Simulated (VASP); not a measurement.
The cell holds one Fe (bcc) (100) slab, with vacuum along c, ions free to move until forces fall under 0.03 eV/Å, no reconstruction beyond this cell, dipole correction on.

Here is the system:

```
CELL_PARAMETERS angstrom
      2.78554     0.00000     0.00000
      0.00000     2.78554     0.00000
      0.00000     0.00000    25.70069
ATOMIC_POSITIONS crystal
  Fe 0.50000 0.00000 0.31052
  Fe 0.00000 0.50000 0.36399
  Fe 0.50000 0.00000 0.41885
  Fe 0.00000 0.50000 0.47328
  Fe 0.50000 0.00000 0.52672
  Fe 0.00000 0.50000 0.58115
  Fe 0.50000 0.00000 0.63601
  Fe 0.00000 0.50000 0.68948
```
Starting moments (μB, in the order of the record's atoms Fe Fe Fe Fe Fe Fe Fe Fe): 2.5 2.5 2.5 2.5 2.5 2.5 2.5 2.5.

Calculation: PBEsol GGA, VASP's PBE PAW potentials (set 64) (plane waves; VASP). Settings: 400 eV cut-off, 10×10×1 Γ-centred mesh, first-order Methfessel-Paxton smearing of 0.10 eV, potentials Fe.

Slab and bulk use different k-meshes, so the surface energy is good to a few per cent at best.

**Question.** Predict its surface energy, work function, band gap (on the k-mesh), cell moment.

**Answer.** 
```yaml
surface_energy: 3.07 J/m^2
work_function: 4.02 eV
band gap (on the k-mesh): none (metal, semimetal or under 0.01 eV)
cell_moment: 18.83 μB
```

Measured: work function 4.75 eV (computed value off by -0.73 eV), as given by Richard Tran et al., Surface Science (2019), arXiv:1902.07811.

The cell is a thin slab with vacuum, built from Fe (bcc): (100) face.
